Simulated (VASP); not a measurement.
# CdIn2O4 (Fd-3m) in VASP: relaxation of cell and atoms with r2SCAN

Aim: the relaxation of cell and atoms of CdIn2O4 with r2SCAN.

All numbers are computed with VASP 6.6.1; they aren't measurements. Logs are shortened: lines on timing, memory, paths and dates and some standing lists are left out, and cuts for length are marked.

### Step 1. The cell of the first run

Symmetry: Fd-3m, No. 227, cubic system. The conventional cell has a = 9.222 Å, b = 9.222 Å, c = 9.222 Å, α = 90.00°, β = 90.00°, γ = 90.00°. Within 2.9 Å of Cd (site symmetry -43m) lie 4 O at 2.21 Å. Within 2.9 Å of In (site symmetry -3m) lie 6 O at 2.19 Å. O (site symmetry 3m) has 3 In at 2.19 Å and 1 Cd at 2.21 Å and 3 O at 2.91 Å within 3.0 Å.

### Step 2. Relaxation of cell and atoms, r2SCAN

Input file POSCAR:

```
CdIn2O4
1.0
    0.0000000000      4.6110187000      4.6110187000
    4.6110187000      0.0000000000      4.6110187000
    4.6110187000      4.6110187000      0.0000000000
Cd In O
2 4 8
Direct
    0.7500000000      0.7500000000      0.7500000000
    0.5000000000      0.5000000000      0.5000000000
    0.6250000000      0.1250000000      0.1250000000
    0.1250000000      0.1250000000      0.1250000000
    0.1250000000      0.6250000000      0.1250000000
    0.1250000000      0.1250000000      0.6250000000
    0.3617459100      0.3617459100      0.3617459100
    0.3352377300      0.8882540900      0.8882540900
    0.8882540900      0.8882540900      0.3352377300
    0.8882540900      0.3352377300      0.8882540900
    0.3617459100      0.3617459100      0.9147622700
    0.3617459100      0.9147622700      0.3617459100
    0.8882540900      0.8882540900      0.8882540900
    0.9147622700      0.3617459100      0.3617459100
```

Input file INCAR.step1:

```
ALGO     = Normal         # electronic algorithm
EDIFF    = 1E-5           # SCF threshold, eV
EDIFFG   = -0.005         # ionic threshold
ENCUT    = 660            # plane-wave cutoff, eV
GGA      = PE             # functional
GGA_COMPAT= False        
IBRION   = 2              # ionic algorithm
ISIF     = 3              # what is computed and relaxed
ISMEAR   = -1             # smearing method
KPAR     = 4            
LASPH    = True           # aspherical terms in the spheres
LCHARG   = False          # write CHGCAR
LREAL    = False          # projectors in reciprocal space
LWAVE    = True           # write WAVECAR
NELM     = 120            # most SCF steps
NELMIN   = 4            
NSW      = 100            # ionic steps
PREC     = Accurate       # precision mode
SIGMA    = 0.01           # smearing width, eV
```

Input file INCAR.step2:

```
ALGO     = Normal         # electronic algorithm
EDIFF    = 1E-7           # SCF threshold, eV
EDIFFG   = -0.01          # ionic threshold
ENCUT    = 660            # plane-wave cutoff, eV
GGA_COMPAT= False        
IBRION   = 2              # ionic algorithm
ISIF     = 3              # what is computed and relaxed
ISMEAR   = -1             # smearing method
ISTART   = 1            
KPAR     = 4            
LASPH    = True           # aspherical terms in the spheres
LCHARG   = False          # write CHGCAR
LMIXTAU  = True         
LREAL    = False          # projectors in reciprocal space
LWAVE    = False          # write WAVECAR
METAGGA  = R2SCAN         # meta-GGA
NELM     = 120            # most SCF steps
NELMIN   = 4            
NSW      = 80             # ionic steps
PREC     = Accurate       # precision mode
SIGMA    = 0.01           # smearing width, eV
```

Input file KPOINTS:

```
k-points
0
Gamma
  5 5 5
```

Potentials or basis: VASP PAW PBE potentials, release 64 (Cd, In_d, O).

On the command line:

```
> cat potpaw_PBE.64/Cd/POTCAR potpaw_PBE.64/In_d/POTCAR potpaw_PBE.64/O/POTCAR > POTCAR
> cp INCAR.step1 INCAR
> mpirun -np 4 vasp_std > vasp.out
> cp INCAR.step2 INCAR
> mpirun -np 4 vasp_std > vasp.out
```

OUTCAR:

```text
EDIFF = 1E-7
   EDIFFG = -0.01
   ENCUT = 660
   IBRION = 2
   ISIF = 3
   ISMEAR = -1
   ISTART = 1
   LASPH = True
   LREAL = False
   METAGGA = R2SCAN
   NELM = 120
   NELMIN = 4
   NSW = 80
   PREC = Accurate

 ion  position               nearest neighbor table
   1  0.750  0.750  0.750-  13 2.21  10 2.21   8 2.21   9 2.21   3 3.82   4 3.82   5 3.82   3 3.82
                             6 3.82   5 3.82   6 3.82   4 3.82   6 3.82   4 3.82   3 3.82   5 3.82
   2  0.500  0.500  0.500-   7 2.21  12 2.21  14 2.21  11 2.21   3 3.82   4 3.82   5 3.82   5 3.82
                             6 3.82   3 3.82   6 3.82   6 3.82   4 3.82   4 3.82   3 3.82   5 3.82
   3  0.625  0.125  0.125-   9 2.19  10 2.19  11 2.19  12 2.19   7 2.19  13 2.19   4 3.26   6 3.26
                             5 3.26   4 3.26   5 3.26   6 3.26   1 3.82   2 3.82   1 3.82   2 3.82
   4  0.125  0.125  0.125-   8 2.19   9 2.19  10 2.19  11 2.19  12 2.19  14 2.19   3 3.26   5 3.26
                             6 3.26   6 3.26   5 3.26   3 3.26   2 3.82   1 3.82   2 3.82   1 3.82
   5  0.125  0.625  0.125-   8 2.19   9 2.19  11 2.19  14 2.19  13 2.19   7 2.19   4 3.26   6 3.26
                             3 3.26   4 3.26   6 3.26   3 3.26   2 3.82   1 3.82   2 3.82   1 3.82
   6  0.125  0.125  0.625-   8 2.19  10 2.19  12 2.19  14 2.19  13 2.19   7 2.19   4 3.26   3 3.26
                             4 3.26   5 3.26   5 3.26   3 3.26   2 3.82   1 3.82   2 3.82   1 3.82
   7  0.362  0.362  0.362-   3 2.19   5 2.19   6 2.19   2 2.21
   8  0.335  0.888  0.888-   5 2.19   6 2.19   4 2.19   1 2.21
   9  0.888  0.888  0.335-   3 2.19   5 2.19   4 2.19   1 2.21
  10  0.888  0.335  0.888-   3 2.19   6 2.19   4 2.19   1 2.21
  11  0.362  0.362  0.915-   3 2.19   5 2.19   4 2.19   2 2.21
  12  0.362  0.915  0.362-   3 2.19   6 2.19   4 2.19   2 2.21
  13  0.888  0.888  0.888-   3 2.19   5 2.19   6 2.19   1 2.21
  14  0.915  0.362  0.362-   5 2.19   6 2.19   4 2.19   2 2.21

  LATTYP: Found a face centered cubic cell.
 ALAT       =     9.2220374000

  Lattice vectors:

 A1 = (   0.0000000000,   4.6110187000,   4.6110187000)
 A2 = (   4.6110187000,   0.0000000000,   4.6110187000)
 A3 = (   4.6110187000,   4.6110187000,   0.0000000000)

Analysis of symmetry for initial positions (statically):
=====================================================================
 Subroutine PRICEL returns:
 Original cell was already a primitive cell.

 Routine SETGRP: Setting up the symmetry group for a
 face centered cubic supercell.

 Subroutine GETGRP returns: Found 48 space group operations
 (whereof 24 operations were pure point group operations)
 out of a pool of 48 trial point group operations.

The static configuration has the point symmetry T_d .
[... 144 lines left out ...]
     AMIX_MAG =   1.60;   BMIX_MAG =  1.00
  volume/ion in A,a.u.               =      14.01        94.51
  Fermi-wavevector in a.u.,A,eV,Ry     =   1.405212  2.655466 26.866346  1.974621
  Thomas-Fermi vector in A             =   2.527696
   LORBIT       =      0    0 simple, 1 ext, 2 COOP (PROOUT), +10 PAW based schemes
   METAGGA = R2SCAN    functional components
   LHFCALC =     F    Hartree Fock is set to
   AEXX    =    0.0000 exact exchange contribution
   IVDW    =     0    specifies the selected vdW correction
   LEPSILON=     F    determine dielectric tensor
   LRPA    =     F    only Hartree local field effects (RPA)
 conjugate gradient relaxation of ions
 non-spin polarized calculation
  energy-cutoff  :      660.00
  volume of cell :      196.07
 maximum number of plane-waves:      7631
   NGX = 27   NGY = 27   NGZ = 27

 number of electron     123.9999974 magnetization

 Free energy of the ion-electron system (eV)
  ---------------------------------------------------
  ext. energy  EPLUGINS =         0.00000000
  ---------------------------------------------------
  free energy    TOTEN  =      -202.07280229 eV

  energy without entropy =     -202.07280229  energy(sigma->0) =     -202.07280229

 E-fermi :   3.3397     XC(G=0): -11.3788

 val. band max:        3.0700230017   @ k =  -0.4000   0.2000   0.0000
 cond. band min:       4.6115720159   @ k =   0.0000   0.0000   0.0000
 fundamental gap:      1.5415490142
 Fermi energy:         3.3397171666

 k-point     1 :       0.0000    0.0000    0.0000
  band No.  band energies     occupation
      1     -15.2012      2.00000
      2     -14.6199      2.00000
      3     -14.6199      2.00000
      4     -14.6199      2.00000
      5     -14.3731      2.00000
      6     -14.1393      2.00000
[... 759 lines left out ...]
     73      12.8090      0.00000
     74      13.6202      0.00000

------------------------ aborting loop because EDIFF is reached ----------------------------------------

  FORCE on cell =-STRESS in cart. coord.  units (eV):
  Direction    XX          YY          ZZ          XY          YZ          ZX
  --------------------------------------------------------------------------------------
  -------------------------------------------------------------------------------------
  Total       -0.0397135     -0.0397135     -0.0397135      0.0000000      0.0000000      0.0000000
  in kB       -0.3245103     -0.3245103     -0.3245103      0.0000000      0.0000000      0.0000000
  external PRESSURE =      -0.3245103 kB  Pullay stress =       0.0000000 kB

 VOLUME and BASIS-vectors are now :
 -----------------------------------------------------------------------------
  energy-cutoff  :      660.00
  volume of cell :      196.07
      direct lattice vectors                 reciprocal lattice vectors
     0.000000000  4.611018700  4.611018700    -0.108435908  0.108435908  0.108435908
     4.611018700  0.000000000  4.611018700     0.108435908 -0.108435908  0.108435908
     4.611018700  4.611018700  0.000000000     0.108435908  0.108435908 -0.108435908

 POSITION                                       TOTAL-FORCE (eV/Angst)
 -----------------------------------------------------------------------------------
      6.91653      6.91653      6.91653         0.000000      0.000000      0.000000
      4.61102      4.61102      4.61102         0.000000      0.000000      0.000000
      1.15275      3.45826      3.45826         0.000000      0.000000      0.000000
      1.15275      1.15275      1.15275         0.000000      0.000000      0.000000
      3.45826      1.15275      3.45826         0.000000      0.000000      0.000000
      3.45826      3.45826      1.15275         0.000000      0.000000      0.000000
      3.33603      3.33603      3.33603         0.002820      0.002820      0.002820
      8.19151      5.64154      5.64154        -0.002820      0.002820      0.002820
      5.64154      5.64154      8.19151         0.002820      0.002820     -0.002820
      5.64154      8.19151      5.64154         0.002820     -0.002820      0.002820
      5.88600      5.88600      3.33603        -0.002820     -0.002820      0.002820
      5.88600      3.33603      5.88600        -0.002820      0.002820     -0.002820
      8.19151      8.19151      8.19151        -0.002820     -0.002820     -0.002820
      3.33603      5.88600      5.88600         0.002820     -0.002820     -0.002820
 -----------------------------------------------------------------------------------
    total drift:                                0.000000      0.000000      0.000000

  FREE ENERGIE OF THE ION-ELECTRON SYSTEM (eV)
  ---------------------------------------------------
  free  energy   TOTEN  =      -202.0728022940 eV

  energy  without entropy=     -202.0728022940  energy(sigma->0) =     -202.07280229

 reached required accuracy - stopping structural energy minimisation
```

OSZICAR.step1:

```text
N       E                     dE             d eps       ncg     rms          rms(c)
DAV:   1     0.205534250283E+04    0.20553E+04   -0.66996E+04  1512   0.261E+03
DAV:   2     0.372026760712E+03   -0.16833E+04   -0.16152E+04  1520   0.750E+02
DAV:   3    -0.398259126754E+02   -0.41185E+03   -0.39590E+03  1580   0.304E+02
DAV:   4    -0.846729212256E+02   -0.44847E+02   -0.44215E+02  1998   0.104E+02
[... 74 lines left out ...]
       N       E                     dE             d eps       ncg     rms          rms(c)
DAV:   1    -0.717122217063E+02   -0.39677E-03   -0.10346E-02  1910   0.896E-01    0.166E-01
DAV:   2    -0.717118816160E+02    0.34009E-03   -0.10297E-03  1864   0.232E-01    0.411E-02
DAV:   3    -0.717118412621E+02    0.40354E-04   -0.90092E-05  1400   0.127E-01    0.266E-02
DAV:   4    -0.717118391205E+02    0.21415E-05   -0.16419E-05   778   0.434E-02
  11 F= -.71711839E+02 E0= -.71711839E+02  d E =-.463762E-04
```

It took 16 min on 4 MPI ranks of Intel Xeon Platinum 8259CL at 2.50GHz (Skylake/Cascade Lake), shared host; peak memory 0.58 GiB.

What came out:

```yaml
Free_energy: -202.0728 eV
Pressure_after_relaxing: 0.0 GPa
Largest_force_after_relaxing: 0.005 eV/Å
Band_gap_on_the_k_mesh: 1.54 eV (least direct gap 1.61 eV)
```

Forces on the atoms (eV/Å):
```
Cd   0.000  0.000  0.000
Cd   0.000  0.000  0.000
In   0.000  0.000  0.000
In   0.000  0.000  0.000
In   0.000  0.000  0.000
In   0.000  0.000  0.000
O    0.003  0.003  0.003
O   -0.003  0.003  0.003
O    0.003  0.003 -0.003
O    0.003 -0.003  0.003
O   -0.003 -0.003  0.003
O   -0.003  0.003 -0.003
O   -0.003 -0.003 -0.003
O    0.003 -0.003 -0.003
```

Final structure:
```yaml
crystal:
  lattice:
    - [0.00000, 4.61102, 4.61102]
    - [4.61102, 0.00000, 4.61102]
    - [4.61102, 4.61102, 0.00000]
  atoms:
    - { symbol: Cd, position: [0.75000, 0.75000, 0.75000] }
    - { symbol: Cd, position: [0.50000, 0.50000, 0.50000] }
    - { symbol: In, position: [0.62500, 0.12500, 0.12500] }
    - { symbol: In, position: [0.12500, 0.12500, 0.12500] }
    - { symbol: In, position: [0.12500, 0.62500, 0.12500] }
    - { symbol: In, position: [0.12500, 0.12500, 0.62500] }
    - { symbol: O, position: [0.36175, 0.36175, 0.36175] }
    - { symbol: O, position: [0.33524, 0.88825, 0.88825] }
    - { symbol: O, position: [0.88825, 0.88825, 0.33524] }
    - { symbol: O, position: [0.88825, 0.33524, 0.88825] }
    - { symbol: O, position: [0.36175, 0.36175, 0.91476] }
    - { symbol: O, position: [0.36175, 0.91476, 0.36175] }
    - { symbol: O, position: [0.88825, 0.88825, 0.88825] }
    - { symbol: O, position: [0.91476, 0.36175, 0.36175] }
```

Caveat: the relaxation stopped at its first step, so nothing moved; the PAW data sets were made with another functional, which shifts forces and pressure a little; spin-orbit coupling is left out, which moves the levels of the heavy elements; an odd mesh through Γ misses points on the zone boundary, where band edges can lie.
